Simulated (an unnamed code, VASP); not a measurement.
# VCl2O (VCl2O monolayer) in two plane-wave programs, part 2 of 2

Aim: how closely do two programs agree when they are given the same cell, functional and k mesh? The cell is taken from a series of runs on this material, whose earlier steps may have relaxed, scaled, displaced or heated it; both programs get it as it stands.

VASP 6.6.1 and the unnamed code.

So far: Starting point; the unnamed code: single point, LDA, DFT+U.

### Step 3. VASP: single point, LDA, DFT+U

Level of this step: LDA, DFT+U (V d 3.68 eV), spin-polarised from a ferromagnetic start; plane waves and PAW (V_sv, Cl, O) (VASP).

The same cell, functional (in two slightly different forms), mesh and smearing now go to VASP, with its own data sets.

Lines of VASP's logs that name or quote its potential files are left out.

INCAR reads:

```
SYSTEM = VCl2O
PREC = Accurate
ENCUT = 520
EDIFF = 1E-06
NELM = 200
ISMEAR = -1
SIGMA = 0.07
LREAL = .FALSE.
ALGO = Normal
GGA = PW92
NBANDS = 46
ISPIN = 2
MAGMOM = 0.88 0.88 -0.04 -0.04 -0.04 -0.04 -0.14 -0.14
LDAU = .TRUE.
LDAUTYPE = 2
LDAUL = 2 -1 -1
LDAUU = 3.68 0 0
LDAUJ = 0 0 0
LDAUPRINT = 1
LASPH = .TRUE.
LMAXMIX = 4
LORBIT = 11
LWAVE = .FALSE.
LCHARG = .FALSE.
ISIF = 2
GGA_COMPAT = .FALSE.
KPAR = 2
```

POSCAR reads:

```
VCl2O
1.0
    7.2843200000      0.0000000000      0.0000000000
    0.0000000000      3.5178880000      0.0000000000
    0.0000000000      0.0000000000     18.3293950000
V Cl O
2 4 2
Direct
    0.2500000000      0.0000000000      0.5000000000
    0.7500000000      0.0000000000      0.5000000000
    0.2500000000      0.5000000000      0.4091790000
    0.7500000000      0.5000000000      0.4091790000
    0.2500000000      0.5000000000      0.5908210000
    0.7500000000      0.5000000000      0.5908210000
    0.0000000000      0.0000000000      0.5000000000
    0.5000000000      0.0000000000      0.5000000000
```

KPOINTS reads:

```
Automatic mesh
0
Gamma
5 10 1
0 0 0
```

Potentials, in the order of the species: V_sv, Cl and O (LDA family, release 64).

Launch:

```console
$ mpirun -np 2 vasp_std
```

Numbers of over 12 decimals in the logs are rounded to 6 here.

The program printed:

```text
[banner, memory and clock lines left out]
running    2 mpi-ranks, on    1 nodes
 distrk:  each k-point on    1 cores,    2 groups
 distr:  one band on    1 cores,    1 groups

 POSCAR found type information on POSCAR V ClO
 POSCAR found :  3 types and       8 ions
|                                                                             |
|               ----> ADVICE to this user running VASP <----                  |
|                                                                             |
|     You enforced a specific xc type in the INCAR file but a different       |
|     [... a line on the potential file left out ...]
|     I HOPE YOU KNOW WHAT YOU ARE DOING!                                     |
|                                                                             |

 LDA part: xc-table for (Slater(with rela. corr.)+PW92), standard interpolation
 POSCAR, INCAR and KPOINTS ok, starting setup
 FFT: planning ... GRIDC
 FFT: planning ... GRID_SOFT
 FFT: planning ... GRID
 WAVECAR not read
 entering main loop
       N       E                     dE             d eps       ncg     rms          rms(c)
DAV:   1     0.616373867201E+03    0.61637E+03   -0.31284E+04  4152   0.114E+03
DAV:   2     0.228051504689E+02   -0.59357E+03   -0.57348E+03  4500   0.295E+02
DAV:   3    -0.582121057034E+02   -0.81017E+02   -0.80197E+02  3998   0.106E+02
DAV:   4    -0.602969446984E+02   -0.20848E+01   -0.20792E+01  4034   0.188E+01
DAV:   5    -0.603383351554E+02   -0.41390E-01   -0.41381E-01  3948   0.266E+00    0.399E+01
DAV:   6    -0.520109368000E+02    0.83274E+01   -0.78048E+01  4174   0.623E+01    0.330E+01
DAV:   7    -0.508948362971E+02    0.11161E+01   -0.75522E+01  4240   0.723E+01    0.209E+01
DAV:   8    -0.469474200307E+02    0.39474E+01   -0.72691E+00  3606   0.188E+01    0.810E+00
DAV:   9    -0.466910173551E+02    0.25640E+00   -0.11941E+00  4048   0.736E+00    0.257E+00
DAV:  10    -0.466568690683E+02    0.34148E-01   -0.18082E-01  3830   0.302E+00    0.131E+00
DAV:  11    -0.466638254489E+02   -0.69564E-02   -0.31626E-02  3834   0.111E+00    0.903E-01
DAV:  12    -0.466618663284E+02    0.19591E-02   -0.14202E-02  3844   0.921E-01    0.249E-01
DAV:  13    -0.466627682958E+02   -0.90197E-03   -0.12342E-03  3696   0.251E-01    0.167E-01
DAV:  14    -0.466642113327E+02   -0.14430E-02   -0.32122E-04  3820   0.858E-02    0.106E-01
[...]
DAV:  22    -0.466672213201E+02   -0.24108E-04   -0.44736E-07  2616   0.360E-03    0.295E-03
DAV:  23    -0.466672556137E+02   -0.34294E-04   -0.28265E-06  3066   0.524E-03    0.225E-03
DAV:  24    -0.466672599423E+02   -0.43286E-05   -0.24943E-07  2718   0.189E-03    0.156E-03
DAV:  25    -0.466672677708E+02   -0.78286E-05   -0.13253E-07  2204   0.171E-03    0.851E-04
DAV:  26    -0.466672749721E+02   -0.72012E-05   -0.15184E-07  2336   0.142E-03    0.591E-04
DAV:  27    -0.466672773945E+02   -0.24224E-05   -0.37449E-08  2122   0.920E-04    0.404E-04
DAV:  28    -0.466672801170E+02   -0.27226E-05   -0.58787E-08  2240   0.682E-04    0.169E-04
DAV:  29    -0.466672811137E+02   -0.99670E-06   -0.27325E-08  2062   0.349E-04
   1 F= -.46667281E+02 E0= -.46667236E+02  d E =-.912202E-04  mag=     2.0000
```

Hardware: 2 MPI ranks of AMD EPYC 9B14 (Zen 4), shared host.

Parts of OUTCAR (step 3):

```text
ion  position               nearest neighbor table
   1  0.250  0.000  0.500-   7 1.82   8 1.82   3 2.42   5 2.42   3 2.42   5 2.42
   2  0.750  0.000  0.500-   7 1.82   8 1.82   4 2.42   6 2.42   4 2.42   6 2.42
   3  0.250  0.500  0.409-   1 2.42   1 2.42
   4  0.750  0.500  0.409-   2 2.42   2 2.42
   5  0.250  0.500  0.591-   1 2.42   1 2.42
   6  0.750  0.500  0.591-   2 2.42   2 2.42
   7  0.000  0.000  0.500-   1 1.82   2 1.82
   8  0.500  0.000  0.500-   1 1.82   2 1.82

  LATTYP: Found a simple orthorhombic cell.
 ALAT       =     3.5178880000
 B/A-ratio  =     2.0706514818
 C/A-ratio  =     5.2103406931

 Subroutine GETGRP returns: Found  8 space group operations
 (whereof  8 operations were pure point group operations)

The static configuration has the point symmetry D_2h.

 Found     18 irreducible k-points:

   k-points           NKPTS =     18   k-points in BZ     NKDIM =     18   number of bands    NBANDS=     46

   dimension x,y,z NGX =    54 NGY =   28 NGZ =  140
   dimension x,y,z NGXF=   108 NGYF=   56 NGZF=  280

   ENCUT  =  520.0 eV  38.22 Ry    6.18 a.u.  13.54  6.54 34.08*2*pi/ulx,y,z

   NELECT =      66.0000    total number of electrons

 k-points in reciprocal lattice and weights: Automatic mesh
   0.00000000  0.00000000  0.00000000       0.020
   0.20000000  0.00000000  0.00000000       0.040
   0.40000000  0.00000000  0.00000000       0.040
   0.00000000  0.10000000  0.00000000       0.040
   0.20000000  0.10000000  0.00000000       0.080
   0.40000000  0.10000000  0.00000000       0.080
   0.00000000  0.20000000  0.00000000       0.040
   0.20000000  0.20000000  0.00000000       0.080
   0.40000000  0.20000000  0.00000000       0.080
[...]
0.20000000  0.50000000  0.00000000       0.040
   0.40000000  0.50000000  0.00000000       0.040

atom =   1  type =  1  l = 2

 onsite density matrix

spin component  1

  0.2151 -0.0000  0.0000 -0.0000 -0.0000
 -0.0000  0.2551  0.0000  0.0000 -0.0000
  0.0000  0.0000  0.7816 -0.0000  0.2294
 -0.0000  0.0000 -0.0000  0.2110  0.0000
 -0.0000 -0.0000  0.2294  0.0000  0.5011

spin component  2

  0.1493 -0.0000  0.0000  0.0000 -0.0000
 -0.0000  0.2031 -0.0000  0.0000 -0.0000
  0.0000 -0.0000  0.1027 -0.0000 -0.1224
  0.0000  0.0000 -0.0000  0.1469  0.0000
 -0.0000 -0.0000 -0.1224  0.0000  0.2568

 occupancies and eigenvectors

  o =  0.0351  v =  0.0000  0.0000  0.0000  0.0000  0.0000  0.0000  0.0000  0.8754  0.0000  0.4834      0.0000  0.0000  0.0000  0.0000  0.0000  0.0000  0.0000  0.0000  0.0000  0.0000
  o =  0.1469  v =  0.0000  0.0000  0.0000  0.0000  0.0000  0.0000  0.0000 -0.0000 -1.0000 -0.0000      0.0000  0.0000  0.0000  0.0000  0.0000  0.0000  0.0000  0.0000  0.0000  0.0000
  o =  0.1493  v =  0.0000  0.0000  0.0000  0.0000  0.0000  1.0000  0.0000  0.0000  0.0000  0.0000      0.0000  0.0000  0.0000  0.0000  0.0000  0.0000  0.0000  0.0000  0.0000  0.0000
  o =  0.2031  v =  0.0000  0.0000  0.0000  0.0000  0.0000  0.0000 -1.0000 -0.0000 -0.0000  0.0000      0.0000  0.0000  0.0000  0.0000  0.0000  0.0000  0.0000  0.0000  0.0000  0.0000
  o =  0.2110  v =  0.0000 -0.0000  0.0000 -1.0000 -0.0000  0.0000  0.0000  0.0000  0.0000  0.0000      0.0000  0.0000  0.0000  0.0000  0.0000  0.0000  0.0000  0.0000  0.0000  0.0000
  o =  0.2151  v =  1.0000  0.0000  0.0000  0.0000  0.0000  0.0000  0.0000  0.0000  0.0000  0.0000      0.0000  0.0000  0.0000  0.0000  0.0000  0.0000  0.0000  0.0000  0.0000  0.0000
  o =  0.2551  v =  0.0000 -1.0000 -0.0000  0.0000  0.0000  0.0000  0.0000  0.0000  0.0000  0.0000      0.0000  0.0000  0.0000  0.0000  0.0000  0.0000  0.0000  0.0000  0.0000  0.0000
  o =  0.3244  v =  0.0000  0.0000  0.0000  0.0000  0.0000  0.0000  0.0000 -0.4834  0.0000  0.8754      0.0000  0.0000  0.0000  0.0000  0.0000  0.0000  0.0000  0.0000  0.0000  0.0000
  o =  0.3725  v =  0.0000  0.0000 -0.4891  0.0000  0.8722  0.0000  0.0000  0.0000  0.0000  0.0000      0.0000  0.0000  0.0000  0.0000  0.0000  0.0000  0.0000  0.0000  0.0000  0.0000
  o =  0.9102  v =  0.0000 -0.0000 -0.8722  0.0000 -0.4891  0.0000  0.0000  0.0000  0.0000  0.0000      0.0000  0.0000  0.0000  0.0000  0.0000  0.0000  0.0000  0.0000  0.0000  0.0000

atom =   2  type =  1  l = 2

 onsite density matrix

spin component  1

  0.2151  0.0000 -0.0000 -0.0000  0.0000
  0.0000  0.2551  0.0000 -0.0000 -0.0000
 -0.0000  0.0000  0.7816 -0.0000  0.2294
 -0.0000 -0.0000 -0.0000  0.2110  0.0000
  0.0000 -0.0000  0.2294  0.0000  0.5011

spin component  2

  0.1493 -0.0000  0.0000  0.0000  0.0000
 -0.0000  0.2031 -0.0000  0.0000  0.0000
  0.0000 -0.0000  0.1027 -0.0000 -0.1224
  0.0000  0.0000 -0.0000  0.1469  0.0000
[...]
o =  0.2031  v =  0.0000  0.0000  0.0000  0.0000  0.0000  0.0000  1.0000 -0.0000 -0.0000 -0.0000      0.0000  0.0000  0.0000  0.0000  0.0000  0.0000  0.0000  0.0000  0.0000  0.0000
  o =  0.2110  v =  0.0000 -0.0000 -0.0000 -1.0000 -0.0000  0.0000  0.0000  0.0000  0.0000  0.0000      0.0000  0.0000  0.0000  0.0000  0.0000  0.0000  0.0000  0.0000  0.0000  0.0000
  o =  0.2151  v =  1.0000  0.0000  0.0000  0.0000  0.0000  0.0000  0.0000  0.0000  0.0000  0.0000      0.0000  0.0000  0.0000  0.0000  0.0000  0.0000  0.0000  0.0000  0.0000  0.0000
  o =  0.2551  v =  0.0000 -1.0000 -0.0000  0.0000  0.0000  0.0000  0.0000  0.0000  0.0000  0.0000      0.0000  0.0000  0.0000  0.0000  0.0000  0.0000  0.0000  0.0000  0.0000  0.0000
  o =  0.3244  v =  0.0000  0.0000  0.0000  0.0000  0.0000  0.0000 -0.0000 -0.4834  0.0000  0.8754      0.0000  0.0000  0.0000  0.0000  0.0000  0.0000  0.0000  0.0000  0.0000  0.0000
  o =  0.3725  v =  0.0000 -0.0000  0.4891 -0.0000 -0.8722  0.0000  0.0000  0.0000  0.0000  0.0000      0.0000  0.0000  0.0000  0.0000  0.0000  0.0000  0.0000  0.0000  0.0000  0.0000
  o =  0.9102  v =  0.0000 -0.0000  0.8722 -0.0000  0.4891  0.0000  0.0000  0.0000  0.0000  0.0000      0.0000  0.0000  0.0000  0.0000  0.0000  0.0000  0.0000  0.0000  0.0000  0.0000

 average (electrostatic) potential at core
       1 -86.1613       2 -86.1613       3-102.6921       4-102.6921       5-102.6921
       6-102.6921       7 -79.8683       8 -79.8683

 E-fermi :  -4.2707

 spin component 1
 k-point     1 :       0.0000    0.0000    0.0000
  band No.  band energies     occupation
    ...
     30      -5.7686      1.00000
     31      -5.6055      1.00000
     32      -5.3217      1.00000
     33      -5.0816      0.99999
     34      -4.9948      0.99997
     35      -3.6858      0.00023
     36      -3.0346      0.00000
     37      -1.9705      0.00000
     38      -1.6204      0.00000
     39      -1.5714      0.00000
    ...

 k-point     2 :       0.2000    0.0000    0.0000
  band No.  band energies     occupation
    ...
     30      -5.7753      1.00000
     31      -5.3055      1.00000
     32      -5.2598      1.00000
     33      -5.2386      1.00000
     34      -5.1855      1.00000
     35      -3.3393      0.00000
     36      -2.9595      0.00000
     37      -1.6286      0.00000
     38      -1.6159      0.00000
     39      -1.5762      0.00000
    ...

 k-point     3 :       0.4000    0.0000    0.0000
  band No.  band energies     occupation
    ...
     30      -5.7917      1.00000
     31      -5.7547      1.00000
     32      -5.6265      1.00000
     33      -5.0630      0.99999
     34      -4.9668      0.99995
     35      -2.6691      0.00000
     36      -2.6193      0.00000
     37      -2.0564      0.00000
     38      -2.0009      0.00000
     39      -1.6039      0.00000
    ...

 k-point     4 :       0.0000    0.1000    0.0000
  band No.  band energies     occupation
    ...
     30      -5.4793      1.00000
     31      -5.4342      1.00000
     32      -5.3857      1.00000
     33      -5.0895      0.99999
     34      -5.0302      0.99998
     35      -3.6147      0.00009
     36      -3.0892      0.00000
     37      -1.9221      0.00000
     38      -1.7609      0.00000
     39      -1.6973      0.00000
    ...

 k-point     5 :       0.2000    0.1000    0.0000
  band No.  band energies     occupation
    ...
     30      -5.4296      1.00000
     31      -5.4225      1.00000
     32      -5.2937      1.00000
     33      -5.1246      0.99999
     34      -5.0486      0.99999
     35      -3.3218      0.00000
     36      -3.0004      0.00000
     37      -1.7536      0.00000
     38      -1.7155      0.00000
     39      -1.5709      0.00000
    ...

 k-point     6 :       0.4000    0.1000    0.0000
  band No.  band energies     occupation
    ...
     30      -5.7482      1.00000
     31      -5.4001      1.00000
     32      -5.2801      1.00000
     33      -5.0982      0.99999
     34      -4.9647      0.99995
     35      -2.6830      0.00000
     36      -2.6325      0.00000
     37      -2.0646      0.00000
     38      -2.0179      0.00000
     39      -1.7341      0.00000
    ...

  Total       -7.0493102     -5.2872290     -3.8838338     -0.0000000      0.0000000      0.0000000
  in kB      -24.0457346    -18.0351413    -13.2480532     -0.0000000      0.0000000      0.0000000
  external PRESSURE =     -18.4429764 kB  Pullay stress =       0.0000000 kB

  energy-cutoff  :      520.00
  volume of cell :      469.70
      direct lattice vectors                 reciprocal lattice vectors
     7.284320000  0.000000000  0.000000000     0.137281174  0.000000000  0.000000000
     0.000000000  3.517888000  0.000000000     0.000000000  0.284261466  0.000000000
     0.000000000  0.000000000 18.329395000     0.000000000  0.000000000  0.054557174

 POSITION                                       TOTAL-FORCE (eV/Angst)
 -----------------------------------------------------------------------------------
      1.82108      0.00000      9.16470         0.000000     -0.000000      0.000000
      5.46324      0.00000      9.16470        -0.000000     -0.000000      0.000000
      1.82108      1.75894      7.50000         0.000000     -0.000000      0.568131
      5.46324      1.75894      7.50000         0.000000      0.000000      0.568131
      1.82108      1.75894     10.82939         0.000000     -0.000000     -0.568131
      5.46324      1.75894     10.82939         0.000000      0.000000     -0.568131
      0.00000      0.00000      9.16470         0.000000     -0.000000      0.000000
      3.64216      0.00000      9.16470         0.000000     -0.000000      0.000000
 -----------------------------------------------------------------------------------
    total drift:                                0.000000      0.000000     -0.000000

  FREE ENERGIE OF THE ION-ELECTRON SYSTEM (eV)
  ---------------------------------------------------
  free  energy   TOTEN  =       -46.6672811137 eV

  energy  without entropy=      -46.6671898935  energy(sigma->0) =      -46.66723550

 total charge
# of ion       s       p       d       tot
------------------------------------------
    1        2.265   6.291   2.793  11.350
    2        2.265   6.291   2.793  11.350
    3        1.599   3.486   0.000   5.085
    4        1.599   3.486   0.000   5.085
    5        1.599   3.486   0.000   5.085
    6        1.599   3.486   0.000   5.085
    7        1.572   3.423   0.000   4.995
    8        1.572   3.423   0.000   4.995
--------------------------------------------------
tot         14.073  33.373   5.587  53.032

 magnetization (x)
# of ion       s       p       d       tot
------------------------------------------
    1        0.012   0.009   1.102   1.122
    2        0.012   0.009   1.102   1.122
    3       -0.001  -0.030   0.000  -0.031
    4       -0.001  -0.030   0.000  -0.031
    5       -0.001  -0.030   0.000  -0.031
    6       -0.001  -0.030   0.000  -0.031
    7       -0.003  -0.111   0.000  -0.114
    8       -0.003  -0.111   0.000  -0.114
--------------------------------------------------
tot          0.015  -0.324   2.204   1.894

[... 6 further parts left out ...]
```

The magnetic state follows from one typed start and may not be the lowest.

### Step 4. Comparison

Known differences besides the potentials themselves: VASP starts from the moments at which the unnamed code ended; U acts on the PAW sphere in VASP and on atomic orbitals in the unnamed code, so only states and trends compare; the cutoff is 420 eV in the unnamed code and 520 eV in VASP; VASP's log shows a relativistic correction to its local exchange, the unnamed code's none; site moments are counted in spheres of each program's own size. Total energies have different zeros and are not compared.

Compared:

| quantity | unnamed code | VASP | difference |
| --- | --- | --- | --- |
| total moment (μB) | 2.00 | 2.00 | 0.00 |
| moment on V1 (μB) | 0.88 | 1.12 | -0.24 |
| moment on V2 (μB) | 0.88 | 1.12 | -0.24 |
| moment on O7 (μB) | -0.14 | -0.11 | -0.03 |
| moment on O8 (μB) | -0.14 | -0.11 | -0.03 |

Where the cell holds vacuum, a pressure given here is an average over it and none of the material.

### Step 5. Results

* difference in total moment (single point, LDA, DFT+U): 6.0e-5 μB

What this shows: The difference in total moment is 6.0e-5 μB (single point, LDA, DFT+U). How closely two codes agree says nothing of how well the functional describes the real material.

[Lines on the potential files, build, host, timing and source positions are cut from VASP's logs without a mark.]

[Logs are printed without paths, hosts, clocks, repeated set-up lines and the standing remarks that a program may print on its own settings, such as how far it seeks lower states.]

[Hosts, paths, dates, database ids (printed as entryN), source tags and the programs' standing remarks are cut or masked in the printed files.]

[VASP runs that did not converge can be left out without a line of their own.]
